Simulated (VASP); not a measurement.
# Ru4C in VASP: relaxation of the atoms with PBEsol

Aim: the relaxation of the atoms of Ru4C with PBEsol.

Everything below comes from runs of VASP 6.6.1. Logs are shortened: lines on timing, memory, paths and dates and some standing lists are left out, and cuts for length are marked.

**1. The cell of the first run**

The cell holds a slab with vacuum, 5 atoms: a = 2.690 Å, b = 2.690 Å, c = 25.378 Å, α = 90.00°, β = 90.00°, γ = 120.00°.

**2. Relaxation of the atoms, PBEsol**

File INCAR:

```
PREC = Accurate
ENCUT = 520
EDIFF = 1E-7
ISMEAR = 0
SIGMA = 0.1
LREAL = F
LASPH = T
NELM = 120
ALGO = Normal
ISIF = 2
LWAVE = F
LCHARG = F
LDIPOL = T
IDIPOL = 3
DIPOL = 0.5 0.5 0.502
GGA = PS
IBRION = 2
NSW = 90
EDIFFG = -0.03
GGA_COMPAT = F
NELMIN = 4
NELMDL = -8
```

File KPOINTS:

```
regular mesh
0
Gamma
  12 12 1
```

File POSCAR:

```
Ru4C
1.0
    2.6895239995      0.0000000000      0.0000000000
   -1.3447619997      2.3291961076      0.0000000000
    0.0000000000      0.0000000000     25.3778814273
Ru C
4 1
Selective dynamics
Direct
    0.6666666667      0.3333333333      0.3349373360  F F F
    0.3333333333      0.6666666667      0.4187095170  F F F
    0.6666666667      0.3333333333      0.5021381753  T T T
    0.3333333333      0.6666666667      0.5831114261  T T T
    0.3333333333      0.6666666667      0.6705891774  T T T
```

Potentials or basis: VASP PAW PBE potentials, release 64 (Ru_pv, C).

Launch:

```bash
cat potpaw_PBE.64/Ru_pv/POTCAR potpaw_PBE.64/C/POTCAR > POTCAR
mpirun -np 1 vasp_std > vasp.out
```

OUTCAR:

```text
PREC = Accurate
   ENCUT = 520
   EDIFF = 1E-7
   ISMEAR = 0
   LREAL = F
   LASPH = T
   NELM = 120
   ISIF = 2
   GGA = PS
   IBRION = 2
   NSW = 90
   EDIFFG = -0.03
   NELMIN = 4
   NELMDL = -8

 ion  position               nearest neighbor table
   1  0.667  0.333  0.335-   2 2.63   2 2.63   2 2.63
   2  0.333  0.667  0.419-   3 2.63   3 2.63   3 2.63   1 2.63   1 2.63   1 2.63
   3  0.667  0.333  0.502-   4 2.58   4 2.58   4 2.58   2 2.63   2 2.63   2 2.63
   4  0.333  0.667  0.583-   5 2.22   3 2.58   3 2.58   3 2.58
   5  0.333  0.667  0.671-   4 2.22

  LATTYP: Found a hexagonal cell.
 ALAT       =     2.6895239995
 C/A-ratio  =     9.4358263514

  Lattice vectors:

 A1 = (   2.6895239995,   0.0000000000,   0.0000000000)
 A2 = (  -1.3447619997,   2.3291961076,   0.0000000000)
 A3 = (   0.0000000000,   0.0000000000,  25.3778814273)

Analysis of symmetry for initial positions (statically):
=====================================================================
 Subroutine PRICEL returns:
 Original cell was already a primitive cell.

 Routine SETGRP: Setting up the symmetry group for a
 hexagonal supercell.

 Subroutine GETGRP returns: Found  6 space group operations
 (whereof  6 operations were pure point group operations)
 out of a pool of 24 trial point group operations.

The static configuration has the point symmetry C_3v.

Analysis of symmetry for dynamics (positions and initial velocities):
=====================================================================
 Subroutine PRICEL returns:
 Original cell was already a primitive cell.

 Routine SETGRP: Setting up the symmetry group for a
 hexagonal supercell.

 Subroutine GETGRP returns: Found  6 space group operations
 (whereof  6 operations were pure point group operations)
 out of a pool of 24 trial point group operations.

The dynamic configuration has the point symmetry C_3v.

Analysis of constrained symmetry for selective dynamics:
=====================================================================
 Subroutine PRICEL returns:
 Original cell was already a primitive cell.

 Routine SETGRP: Setting up the symmetry group for a
 hexagonal supercell.

 Subroutine GETGRP returns: Found  6 space group operations
 (whereof  6 operations were pure point group operations)
 out of a pool of 24 trial point group operations.

The constrained configuration has the point symmetry C_3v.

 Subroutine INISYM returns: Found  6 space group operations
 (whereof  6 operations are pure point group operations),
 and found     1 'primitive' translations

----------------------------------------------------------------------------------------

                                     Primitive cell

  volume of cell :     158.9779

  direct lattice vectors                    reciprocal lattice vectors
     2.689523999  0.000000000  0.000000000     0.371813005  0.214666338  0.000000000
    -1.344762000  2.329196108  0.000000000     0.000000000  0.429332677  0.000000000
     0.000000000  0.000000000 25.377881427     0.000000000  0.000000000  0.039404392

  length of vectors
     2.689523999  2.689523999 25.377881427     0.429332677  0.429332677  0.039404392

  position of ions in fractional coordinates (direct lattice)
     0.666666667  0.333333333  0.334937336
     0.333333333  0.666666667  0.418709517
     0.666666667  0.333333333  0.502138175
     0.333333333  0.666666667  0.583111426
     0.333333333  0.666666667  0.670589177

  ion indices of the primitive-cell ions
   primitive index   ion index
                 1           1
                 2           2
                 3           3
                 4           4
                 5           5

----------------------------------------------------------------------------------------

 KPOINTS: regular mesh

Automatic generation of k-mesh.
 Grid dimensions read from file:
 generate k-points for:   12   12    1

 Generating k-lattice:

  Cartesian coordinates                     Fractional coordinates (reciprocal lattice)
     0.030984417  0.017888862  0.000000000     0.083333333  0.000000000  0.000000000
     0.000000000  0.035777723  0.000000000     0.000000000  0.083333333  0.000000000
     0.000000000  0.000000000  0.039404392     0.000000000  0.000000000  1.000000000

  Length of vectors
     0.035777723  0.035777723  0.039404392

  Shift w.r.t. Gamma in fractional coordinates (k-lattice)
     0.000000000  0.000000000  0.000000000

 Subroutine IBZKPT returns following result:
 ===========================================

 Found     19 irreducible k-points:

 Following reciprocal coordinates:
            Coordinates               Weight
  0.000000  0.000000  0.000000      1.000000
  0.083333  0.000000  0.000000      6.000000
  0.166667  0.000000  0.000000      6.000000
  0.250000 -0.000000  0.000000      6.000000
  0.333333  0.000000  0.000000      6.000000
  0.416667 -0.000000  0.000000      6.000000
[... 11 lines left out ...]
  0.333333  0.250000  0.000000     12.000000
  0.333333  0.333333  0.000000      2.000000
   k-points           NKPTS =     19   k-points in BZ     NKDIM =     19   number of bands    NBANDS=     36
   number of dos      NEDOS =    301   number of ions     NIONS =      5
   total plane-waves  NPLWV =  76800
   dimension x,y,z NGX =    20 NGY =   20 NGZ =  192
   dimension x,y,z NGXF=    40 NGYF=   40 NGZF=  384
   ions per type =               4   1
   NGX,Y,Z   is equivalent  to a cutoff of  12.36, 12.36, 12.58 a.u.
   NGXF,Y,Z  is equivalent  to a cutoff of  24.72, 24.72, 25.16 a.u.
 SYSTEM =  unknown system
   PREC   = accura    normal or accurate (medium, high low for compatibility)
   ISTART =      0    job   : 0-new  1-cont  2-samecut
   ICHARG =      2    charge: 1-file 2-atom 10-const
   ISPIN  =      1    spin polarized calculation?
   LNONCOLLINEAR =      F non collinear calculations
   LSORBIT =      F    spin-orbit coupling
   LASPH  =      T    aspherical Exc in radial PAW
   ENCUT  =  520.0 eV  38.22 Ry    6.18 a.u.   5.00  5.00 47.19*2*pi/ulx,y,z
   NELM   =    120;   NELMIN=  4; NELMDL= -8     # of ELM steps
   EDIFF  = 0.1E-06   stopping-criterion for ELM
   LREAL  =      F    real-space projection
   EDIFFG = -.3E-01   stopping-criterion for IOM
   NSW    =     90    number of steps for IOM
   IBRION =      2    ionic relax: 0-MD 1-quasi-New 2-CG
   NFREE  =      1    steps in history (QN), initial steepest desc. (CG)
   ISIF   =      2    stress and relaxation
   ISYM   =      2    0-nonsym 1-usesym 2-fastsym
   POTIM  = 0.5000    time-step for ionic-motion
   TEBEG  =    0.0;   TEEND  =   0.0 temperature during run
   PSTRESS=    0.0 pullay stress
   NELECT =      60.0000    total number of electrons
   NUPDOWN=      -1.0000    fix difference up-down
   EMIN   =  10.00;   EMAX   =-10.00  energy-range for DOS
   EFERMI =   0.00;   METHOD = LEGACY
   ISMEAR =     0;   SIGMA  =   0.10  broadening in eV -4-tet -1-fermi 0-gaus
   EFERMI_NEDOS =   21; number of points for ismear=-14 and -15
   IALGO  =     38    algorithm
   IMIX   =      4    mixing-type and parameters
     AMIX     =   0.40;   BMIX     =  1.00
     AMIX_MAG =   1.60;   BMIX_MAG =  1.00
  volume/ion in A,a.u.               =      31.80       214.57
  Fermi-wavevector in a.u.,A,eV,Ry     =   1.183077  2.235691 19.043679  1.399671
  Thomas-Fermi vector in A             =   2.319318
   LORBIT       =      0    0 simple, 1 ext, 2 COOP (PROOUT), +10 PAW based schemes
   GGA     = PS    functional components
   LHFCALC =     F    Hartree Fock is set to
   AEXX    =    0.0000 exact exchange contribution
   IVDW    =     0    specifies the selected vdW correction
   LEPSILON=     F    determine dielectric tensor
   LRPA    =     F    only Hartree local field effects (RPA)
 conjugate gradient relaxation of ions
 non-spin polarized calculation
 Gauss-broadening in eV      SIGMA  =   0.10
  energy-cutoff  :      520.00
  volume of cell :      158.98
 maximum number of plane-waves:      4335
 NGX is ok and might be reduce to    20
   NGX =  9   NGY =  9   NGZ = 95

--------------------------------------- Ionic step        1  -------------------------------------------

 number of electron      60.0000003 magnetization

 Free energy of the ion-electron system (eV)
  ---------------------------------------------------
  ext. energy  EPLUGINS =         0.00000000
  ---------------------------------------------------
  free energy    TOTEN  =       -43.48797471 eV

  energy without entropy =      -43.46188483  energy(sigma->0) =      -43.47492977

------------------------ aborting loop because EDIFF is reached ----------------------------------------

  FORCE on cell =-STRESS in cart. coord.  units (eV):
  Direction    XX          YY          ZZ          XY          YZ          ZX
  --------------------------------------------------------------------------------------
  -------------------------------------------------------------------------------------
  Total       -4.7138954     -4.7138954     -5.3434939     -0.0000000     -0.0000000      0.0000000
  in kB      -47.5065704    -47.5065704    -53.8516550     -0.0000000     -0.0000000      0.0000000
  external PRESSURE =     -49.6215986 kB  Pullay stress =       0.0000000 kB
[... 98 lines left out ...]
  FREE ENERGIE OF THE ION-ELECTRON SYSTEM (eV)
  ---------------------------------------------------
  free  energy   TOTEN  =       -31.6456730162 eV

  energy  without entropy=      -31.6302292506  energy(sigma->0) =      -31.63795113

 vacuum level on the upper side and lower side of the slab       (xc-potential included)        -4.768        -2.276

 dipolmoment           0.000000      0.000000     -0.168441 electrons x Angstroem

[... ionic steps 4 to 19 ...]

--------------------------------------- Ionic step       20  -------------------------------------------

 number of electron      60.0000003 magnetization

------------------------ aborting loop because EDIFF is reached ----------------------------------------
[... 73 lines left out ...]
--------------------------------------- Ionic step       22  -------------------------------------------

 number of electron      60.0000003 magnetization

 dipolmoment           0.000000      0.000000      0.064561 electrons x Angstroem

 Free energy of the ion-electron system (eV)
  ---------------------------------------------------
  ext. energy  EPLUGINS =         0.00000000
  ---------------------------------------------------
  free energy    TOTEN  =       -44.77958122 eV

  energy without entropy =      -44.76831960  energy(sigma->0) =      -44.77395041

 E-fermi :   0.8860     XC(G=0):  -6.2245

 val. band max:        0.8808682685   @ k =   0.1667   0.1667   0.0000
 cond. band min:       0.9120649456   @ k =   0.4167   0.0833   0.0000
 fundamental gap:      0.0311966771
 Fermi energy:         0.8859881004

 k-point     1 :       0.0000    0.0000    0.0000
  band No.  band energies     occupation
      1     -42.7899      2.00000
      2     -42.2375      2.00000
      3     -41.9963      2.00000
      4     -41.9963      2.00000
      5     -41.9227      2.00000
      6     -41.6664      2.00000
[... 730 lines left out ...]
     35       2.7880      0.00000
     36       6.2507      0.00000

------------------------ aborting loop because EDIFF is reached ----------------------------------------

 vacuum level on the upper side and lower side of the slab       (xc-potential included)         0.833        -0.930

  FORCE on cell =-STRESS in cart. coord.  units (eV):
  Direction    XX          YY          ZZ          XY          YZ          ZX
  --------------------------------------------------------------------------------------
  -------------------------------------------------------------------------------------
  Total       -0.1495767     -0.1495767     -1.7388201     -0.0000000     -0.0000000      0.0000000
  in kB       -1.5074317     -1.5074317    -17.5238042     -0.0000000     -0.0000000      0.0000000
  external PRESSURE =      -6.8462225 kB  Pullay stress =       0.0000000 kB
[... 20 lines left out ...]
  FREE ENERGIE OF THE ION-ELECTRON SYSTEM (eV)
  ---------------------------------------------------
  free  energy   TOTEN  =       -44.7795812150 eV

  energy  without entropy=      -44.7683195994  energy(sigma->0) =      -44.77395041

 reached required accuracy - stopping structural energy minimisation

 vacuum level on the upper side and lower side of the slab         7.879         6.056
```

It took 83 min on 1 thread of Oxide Virtual Turin-like, shared host; peak memory 0.29 GiB.

Results:

```
Free energy            : -44.7796 eV
Band gap on the k mesh : zero (bands 30 and 31 overlap by 2.18 eV)
```

Final structure:
```xyz
5
Lattice="2.6895 0.0000 0.0000 -1.3448 2.3292 0.0000 0.0000 0.0000 25.3779" Properties=species:S:1:pos:R:3 pbc="T T T"
Ru    1.3448    0.7764    8.5000
Ru    0.0000    1.5528   10.6260
Ru    1.3448    0.7764   12.6885
Ru    0.0000    1.5528   15.0161
C     0.0000    1.5528   16.7240
```

Levels at points of the mesh, in eV from the Fermi level:
```tsv
k point	band 25	band 26	band 27	band 28	band 29	band 30	band 31	band 32	band 33	band 34
(0.00, 0.00, 0.00)	-2.07	-1.94	-1.94	-1.92	-1.04	-1.04	-0.47	-0.47	-0.32	0.63
(0.50, 0.00, 0.00)	-1.42	-0.99	-0.55	0.34	0.95	1.16	1.41	1.85	2.00	2.11
```

Caveat: the PAW data sets were made with another functional, which shifts forces and pressure a little.

The gap in the log of VASP goes by the Fermi energy; the results here count the filled bands.